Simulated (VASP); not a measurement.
# CrNi3 (Pm-3m) in VASP: further runs

CrNi3 is run at these levels: PBEsol+D3(BJ); tasks: single point.

All numbers are computed with VASP 6.6.1; they aren't measurements. Logs are shortened: lines on timing, memory, paths and dates and some standing lists are left out, and cuts for length are marked.

### 1 The cell of the first run

The structure is cubic, space group Pm-3m (No. 221). Conventional cell: a = 3.545 Å, b = 3.545 Å, c = 3.545 Å, α = 90.00°, β = 90.00°, γ = 90.00°. Within 3.3 Å of Cr (site symmetry m-3m) lie 12 Ni at 2.51 Å. Within 3.3 Å of Ni (site symmetry 4/mmm) lie 4 Cr at 2.51 Å and 8 Ni at 2.51 Å.

### 2 Single point, PBEsol+D3(BJ), collinear spin, ferromagnetic start

INCAR reads:

```
PREC = Accurate
ENCUT = 520
EDIFF = 1E-6
ISMEAR = -1
SIGMA = 0.1
LREAL = F
LASPH = T
NELM = 150
ALGO = Normal
ISIF = 2
LWAVE = F
LCHARG = T
ISPIN = 2
MAGMOM = 2.4 1.2 1.2 1.2
LORBIT = 11
LMAXMIX = 4
GGA = PS
IVDW = 12
LELF = T
LVHAR = T
NBANDS = 33
```

KPOINTS reads:

```
Automatic mesh
0
Gamma
  7 7 7
```

POSCAR reads:

```
CrNi3
1.0
    3.5445650000      0.0000000000      0.0000000000
    0.0000000000      3.5445650000      0.0000000000
    0.0000000000      0.0000000000      3.5445650000
Cr Ni
1 3
Direct
    0.0000000000      0.0000000000      0.0000000000
    0.0000000000      0.5000000000      0.5000000000
    0.5000000000      0.5000000000      0.0000000000
    0.5000000000      0.0000000000      0.5000000000
```

Potentials or basis: VASP PAW PBE potentials, release 64 (Cr_pv, Ni).

The run is started by

```console
$ cat potpaw_PBE.64/Cr_pv/POTCAR potpaw_PBE.64/Ni/POTCAR > POTCAR
$ mpirun -np 1 vasp_std > vasp.out
```

OUTCAR:

```text
PREC = Accurate
   ENCUT = 520
   EDIFF = 1E-6
   ISMEAR = -1
   LREAL = F
   LASPH = T
   NELM = 150
   ISIF = 2
   ISPIN = 2
   LORBIT = 11
   GGA = PS
   IVDW = 12
 IVDW          = 12

 ion  position               nearest neighbor table
   1  0.000  0.000  0.000-   2 2.51   3 2.51   4 2.51   2 2.51   4 2.51   2 2.51   3 2.51   2 2.51
                             3 2.51   4 2.51   4 2.51   3 2.51
   2  0.000  0.500  0.500-   1 2.51   3 2.51   4 2.51   1 2.51   3 2.51   1 2.51   4 2.51   1 2.51
                             3 2.51   4 2.51   3 2.51   4 2.51
   3  0.500  0.500  0.000-   1 2.51   2 2.51   4 2.51   2 2.51   4 2.51   1 2.51   4 2.51   4 2.51
                             1 2.51   2 2.51   2 2.51   1 2.51
   4  0.500  0.000  0.500-   1 2.51   2 2.51   3 2.51   1 2.51   3 2.51   2 2.51   3 2.51   3 2.51
                             1 2.51   2 2.51   1 2.51   2 2.51

  LATTYP: Found a simple cubic cell.
 ALAT       =     3.5445650000

  Lattice vectors:

 A1 = (   3.5445650000,   0.0000000000,   0.0000000000)
 A2 = (   0.0000000000,   3.5445650000,   0.0000000000)
 A3 = (   0.0000000000,   0.0000000000,   3.5445650000)

Analysis of symmetry for initial positions (statically):
=====================================================================
 Subroutine PRICEL returns:
 Original cell was already a primitive cell.

 Routine SETGRP: Setting up the symmetry group for a
 simple cubic supercell.

 Subroutine GETGRP returns: Found 48 space group operations
 (whereof 48 operations were pure point group operations)
 out of a pool of 48 trial point group operations.

The static configuration has the point symmetry O_h .

Analysis of symmetry for dynamics (positions and initial velocities):
=====================================================================
 Subroutine PRICEL returns:
 Original cell was already a primitive cell.

 Routine SETGRP: Setting up the symmetry group for a
 simple cubic supercell.

 Subroutine GETGRP returns: Found 48 space group operations
 (whereof 48 operations were pure point group operations)
 out of a pool of 48 trial point group operations.

The dynamic configuration has the point symmetry O_h .

Analysis of structural, dynamic, and magnetic symmetry:
=====================================================================
 Subroutine PRICEL returns:
 Original cell was already a primitive cell.

 Routine SETGRP: Setting up the symmetry group for a
 simple cubic supercell.

 Subroutine GETGRP returns: Found 48 space group operations
 (whereof 48 operations were pure point group operations)
 out of a pool of 48 trial point group operations.

The overall configuration has the point symmetry O_h .

 Subroutine INISYM returns: Found 48 space group operations
 (whereof 48 operations are pure point group operations),
 and found     1 'primitive' translations

----------------------------------------------------------------------------------------

                                     Primitive cell

  volume of cell :      44.5337

  direct lattice vectors                    reciprocal lattice vectors
     3.544565000  0.000000000  0.000000000     0.282122066  0.000000000  0.000000000
     0.000000000  3.544565000  0.000000000     0.000000000  0.282122066  0.000000000
     0.000000000  0.000000000  3.544565000     0.000000000  0.000000000  0.282122066

  length of vectors
     3.544565000  3.544565000  3.544565000     0.282122066  0.282122066  0.282122066

  position of ions in fractional coordinates (direct lattice)
     0.000000000  0.000000000  0.000000000
     0.000000000  0.500000000  0.500000000
     0.500000000  0.500000000  0.000000000
     0.500000000  0.000000000  0.500000000

  ion indices of the primitive-cell ions
   primitive index   ion index
                 1           1
                 2           2
                 3           3
                 4           4

----------------------------------------------------------------------------------------

 KPOINTS: Automatic mesh

Automatic generation of k-mesh.
 Grid dimensions read from file:
 generate k-points for:    7    7    7

 Generating k-lattice:

  Cartesian coordinates                     Fractional coordinates (reciprocal lattice)
     0.040303152  0.000000000  0.000000000     0.142857143  0.000000000  0.000000000
     0.000000000  0.040303152  0.000000000     0.000000000  0.142857143  0.000000000
     0.000000000  0.000000000  0.040303152     0.000000000  0.000000000  0.142857143

  Length of vectors
     0.040303152  0.040303152  0.040303152

  Shift w.r.t. Gamma in fractional coordinates (k-lattice)
     0.000000000  0.000000000  0.000000000

 Subroutine IBZKPT returns following result:
 ===========================================

 Found     20 irreducible k-points:

 Following reciprocal coordinates:
            Coordinates               Weight
  0.000000  0.000000  0.000000      1.000000
  0.142857  0.000000  0.000000      6.000000
  0.285714  0.000000  0.000000      6.000000
  0.428571  0.000000  0.000000      6.000000
  0.142857  0.142857  0.000000     12.000000
  0.285714  0.142857  0.000000     24.000000
[... 12 lines left out ...]
  0.428571  0.428571  0.285714     24.000000
  0.428571  0.428571  0.428571      8.000000
   k-points           NKPTS =     20   k-points in BZ     NKDIM =     20   number of bands    NBANDS=     33
   number of dos      NEDOS =    301   number of ions     NIONS =      4
   total plane-waves  NPLWV =  21952
   dimension x,y,z NGX =    28 NGY =   28 NGZ =   28
   dimension x,y,z NGXF=    56 NGYF=   56 NGZF=   56
   ions per type =               1   3
   NGX,Y,Z   is equivalent  to a cutoff of  13.13, 13.13, 13.13 a.u.
   NGXF,Y,Z  is equivalent  to a cutoff of  26.26, 26.26, 26.26 a.u.
 SYSTEM =  unknown system
   PREC   = accura    normal or accurate (medium, high low for compatibility)
   ISTART =      0    job   : 0-new  1-cont  2-samecut
   ICHARG =      2    charge: 1-file 2-atom 10-const
   ISPIN  =      2    spin polarized calculation?
   LNONCOLLINEAR =      F non collinear calculations
   LSORBIT =      F    spin-orbit coupling
   LASPH  =      T    aspherical Exc in radial PAW
   ENCUT  =  520.0 eV  38.22 Ry    6.18 a.u.   6.59  6.59  6.59*2*pi/ulx,y,z
   NELM   =    150;   NELMIN=  2; NELMDL= -5     # of ELM steps
   EDIFF  = 0.1E-05   stopping-criterion for ELM
   LREAL  =      F    real-space projection
   EDIFFG = 0.1E-04   stopping-criterion for IOM
   NSW    =      0    number of steps for IOM
   IBRION =     -1    ionic relax: 0-MD 1-quasi-New 2-CG
   NFREE  =      0    steps in history (QN), initial steepest desc. (CG)
   ISIF   =      2    stress and relaxation
   ISYM   =      2    0-nonsym 1-usesym 2-fastsym
   POTIM  = 0.5000    time-step for ionic-motion
   TEBEG  =    0.0;   TEEND  =   0.0 temperature during run
   PSTRESS=    0.0 pullay stress
   NELECT =      42.0000    total number of electrons
   NUPDOWN=      -1.0000    fix difference up-down
   EMIN   =  10.00;   EMAX   =-10.00  energy-range for DOS
   EFERMI =   0.00;   METHOD = LEGACY
   ISMEAR =    -1;   SIGMA  =   0.10  broadening in eV -4-tet -1-fermi 0-gaus
   EFERMI_NEDOS =   21; number of points for ismear=-14 and -15
   IALGO  =     38    algorithm
   IMIX   =      4    mixing-type and parameters
     AMIX     =   0.40;   BMIX     =  1.00
     AMIX_MAG =   1.60;   BMIX_MAG =  1.00
  volume/ion in A,a.u.               =      11.13        75.13
  Fermi-wavevector in a.u.,A,eV,Ry     =   1.605443  3.033848 35.068313  2.577448
  Thomas-Fermi vector in A             =   2.701789
   LORBIT       =     11    0 simple, 1 ext, 2 COOP (PROOUT), +10 PAW based schemes
   GGA     = PS    functional components
   LHFCALC =     F    Hartree Fock is set to
   AEXX    =    0.0000 exact exchange contribution
   IVDW    =    12    specifies the selected vdW correction
   LEPSILON=     F    determine dielectric tensor
   LRPA    =     F    only Hartree local field effects (RPA)
 spin polarized calculation
  energy-cutoff  :      520.00
  volume of cell :       44.53
 maximum number of plane-waves:      1217
 NGX is ok and might be reduce to    28
   NGX = 13   NGY = 13   NGZ = 13

 number of electron      41.9999981 magnetization       2.2584879

 Free energy of the ion-electron system (eV)
  ---------------------------------------------------
  ext. energy  EPLUGINS =         0.00000000
  ---------------------------------------------------
  free energy    TOTEN  =       -28.67845208 eV

  energy without entropy =      -28.51692173  energy(sigma->0) =      -28.59768690

 E-fermi :   9.5937     XC(G=0): -13.4783

 val. band max:        9.5878639080   @ k =   0.4286   0.1429   0.1429
 cond. band min:       9.6172628397   @ k =   0.4286   0.2857   0.1429
 fundamental gap:      0.0293989317
 Fermi energy:         9.5936887322

 spin component 1

 k-point     1 :       0.0000    0.0000    0.0000
  band No.  band energies     occupation
      1     -34.2882      1.00000
      2     -34.2882      1.00000
      3     -34.2882      1.00000
      4       0.6815      1.00000
      5       4.6881      1.00000
      6       4.6881      1.00000
[... 709 lines left out ...]
     32      17.4300      0.00000
     33      29.7523      0.00000
 Fermi energy:         9.5936887322

 spin component 2

 k-point     1 :       0.0000    0.0000    0.0000
  band No.  band energies     occupation
      1     -32.0889      1.00000
      2     -32.0889      1.00000
      3     -32.0889      1.00000
      4       0.8501      1.00000
      5       5.1789      1.00000
      6       5.1789      1.00000
[... 709 lines left out ...]
     32      18.5487      0.00000
     33      29.9418      0.00000

------------------------ aborting loop because EDIFF is reached ----------------------------------------

 Edisp (eV)   -1.69673

 E8    (eV) :    -1.1181

  FORCE on cell =-STRESS in cart. coord.  units (eV):
  Direction    XX          YY          ZZ          XY          YZ          ZX
  --------------------------------------------------------------------------------------
  -------------------------------------------------------------------------------------
  Total      -3.90105    -3.90105    -3.90105     0.00000     0.00000    -0.00000
  in kB    -140.34700  -140.34700  -140.34700     0.00000     0.00000    -0.00000
  external pressure =     -140.35 kB  Pullay stress =        0.00 kB

 VOLUME and BASIS-vectors are now :
 -----------------------------------------------------------------------------
  energy-cutoff  :      520.00
  volume of cell :       44.53
      direct lattice vectors                 reciprocal lattice vectors
     3.544565000  0.000000000  0.000000000     0.282122066  0.000000000  0.000000000
     0.000000000  3.544565000  0.000000000     0.000000000  0.282122066  0.000000000
     0.000000000  0.000000000  3.544565000     0.000000000  0.000000000  0.282122066

 POSITION                                       TOTAL-FORCE (eV/Angst)
 -----------------------------------------------------------------------------------
      0.00000      0.00000      0.00000         0.000000      0.000000      0.000000
      0.00000      1.77228      1.77228         0.000000      0.000000      0.000000
      1.77228      1.77228      0.00000         0.000000      0.000000      0.000000
      1.77228      0.00000      1.77228         0.000000      0.000000      0.000000
 -----------------------------------------------------------------------------------
    total drift:                                0.000000      0.000000      0.000000

  FREE ENERGIE OF THE ION-ELECTRON SYSTEM (eV)
  ---------------------------------------------------
  free  energy   TOTEN  =       -30.3751783551 eV

  energy  without entropy=      -30.2136480033  energy(sigma->0) =      -30.29441318

 total charge

# of ion       s       p       d       tot
------------------------------------------
    1        0.382   6.316   4.100  10.799
    2        0.523   0.536   8.331   9.390
    3        0.523   0.536   8.331   9.390
    4        0.523   0.536   8.331   9.390
--------------------------------------------------
tot          1.950   7.924  29.094  38.968

 magnetization (x)

# of ion       s       p       d       tot
------------------------------------------
    1        0.013   0.029   2.141   2.182
    2       -0.010   0.000   0.007  -0.002
    3       -0.010   0.000   0.007  -0.002
    4       -0.010   0.000   0.007  -0.002
--------------------------------------------------
tot         -0.016   0.029   2.163   2.176
```

Run time: 2.1 min. Hardware: 1 thread of Oxide Virtual Turin-like, shared host; peak memory 0.17 GiB.

What came out:

```
Free energy                                           : -30.3752 eV
Pressure                                              : -14.0 GPa
Net moment                                            : 2.26 μB per cell
Site moments                                          : Cr +2.18; Ni -0.00 μB
Valence electrons inside the program's atomic spheres : Cr 10.80; Ni 9.39
Dispersion energy per atom                            : -0.424 eV
```

Caveat: three body term missing; the cell stands under tension; an empty level that is flat over the whole mesh marks a ghost state of the potentials, not a band; the PAW data sets were made with another functional, which shifts forces and pressure a little.

(Part 1 of 2 ends here.)
